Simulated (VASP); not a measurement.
K3Hg: single point with PBEsol

K3Hg:

```
CELL_PARAMETERS angstrom
0.02262 4.55256 4.52653
4.68323 -0.07655 4.62569
4.55484 4.52333 0.05185
ATOMIC_POSITIONS crystal
K 0.25133 0.24786 0.25764
K 0.75667 0.74806 0.74368
K 0.50481 0.50884 0.49307
Hg 0.99483 0.99965 0.00660
```

```
Program                : VASP 6.6.1
Task                   : single point
Functional             : PBEsol
Potentials or basis    : VASP PAW PBE potentials, release 64 (K_sv, Hg)
Cutoff                 : 520 eV
k mesh                 : 3 × 3 × 3
Occupations            : methfessel-paxton, width 0.05 eV
Spin                   : no spin polarisation
Dipole correction      : no
Further INCAR settings : ALGO = Normal; EDIFF = 1e-06; NBANDS = 28
```

```
Pressure               : -0.2 GPa
Largest force          : 0.068 eV/Å
Band gap on the k mesh : zero (an odd number of electrons rules out a gap without spin polarisation)
```

Forces in eV/Å, atoms in the order of the input:
```
K   -0.036  0.007  0.000
K    0.055 -0.029  0.028
K   -0.012  0.019 -0.030
Hg  -0.008  0.003  0.001
```

Stress tensor (GPa, compression positive):
```
-0.11  0.02  0.00
 0.02 -0.24  0.13
 0.00  0.13 -0.17
```

Levels at points of the mesh, in eV from the Fermi level:
```
           k point  band 15  band 16  band 17  band 18  band 19  band 20  band 21  band 22  band 23  band 24
(0.00, 0.00, 0.00)    -7.32    -7.32    -7.31    -5.25    -0.28     0.31     0.42     0.45     1.68     1.72
```

Run time: 66 s on 1 thread of Intel Xeon 6975P-C (shared host), peak memory 0.35 GiB.

Caveat: the k points lie up to 0.40 Å⁻¹ apart, too coarse for converged energies and pressures of a metal; the PAW data sets were made with another functional, which shifts forces and pressure a little; spin-orbit coupling is left out, which moves the levels of the heavy elements.
